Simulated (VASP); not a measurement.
A run of VASP 6.6.1 is set up as follows.

The input INCAR:

```
SYSTEM = ZrB
  PREC = Accurate
  ENCUT = 520
  EDIFF = 1E-7
  ISMEAR = 0
  SIGMA = 0.1
  LREAL = .False.
  LASPH = .True.
  NELM = 100
  ALGO = Normal
  ISIF = 2
  LWAVE = .False.
  LCHARG = .False.
  GGA = PE
  NBANDS = 14
```

The input KPOINTS:

```
regular mesh
0
Gamma
  6 6 6
  0 0 0
```

File POSCAR:

```
ZrB
1.0
    0.0000000000      2.3250000000      2.3250000000
    2.3250000000      0.0000000000      2.3250000000
    2.3250000000      2.3250000000      0.0000000000
Zr B
1 1
Direct
    0.0000000000      0.0000000000      0.0000000000
    0.5000000000      0.5000000000      0.5000000000
```

Potentials or basis: VASP PAW PBE potentials, release 64 (Zr_sv, B).

Launch:

```bash
$ cat potpaw_PBE.64/Zr_sv/POTCAR potpaw_PBE.64/B/POTCAR > POTCAR
$ mpirun -np 1 vasp_std > vasp.out
```

Task: Predict the band gap on the k mesh.

Result: None (metal or under the smearing width).

Task: What does it give for the pressure?

Result: 35.1 GPa.

Caveat: the k mesh is coarse (spacing up to 0.39 Å⁻¹), so the values aren't converged; the pressure on the cell as given is tens of GPa.

The PBE single point behind this (2 atoms in its input) took 4 s (wall time) on one MPI rank of Intel Xeon Platinum 8375C (Ice Lake). The host was shared, so the time is rough.
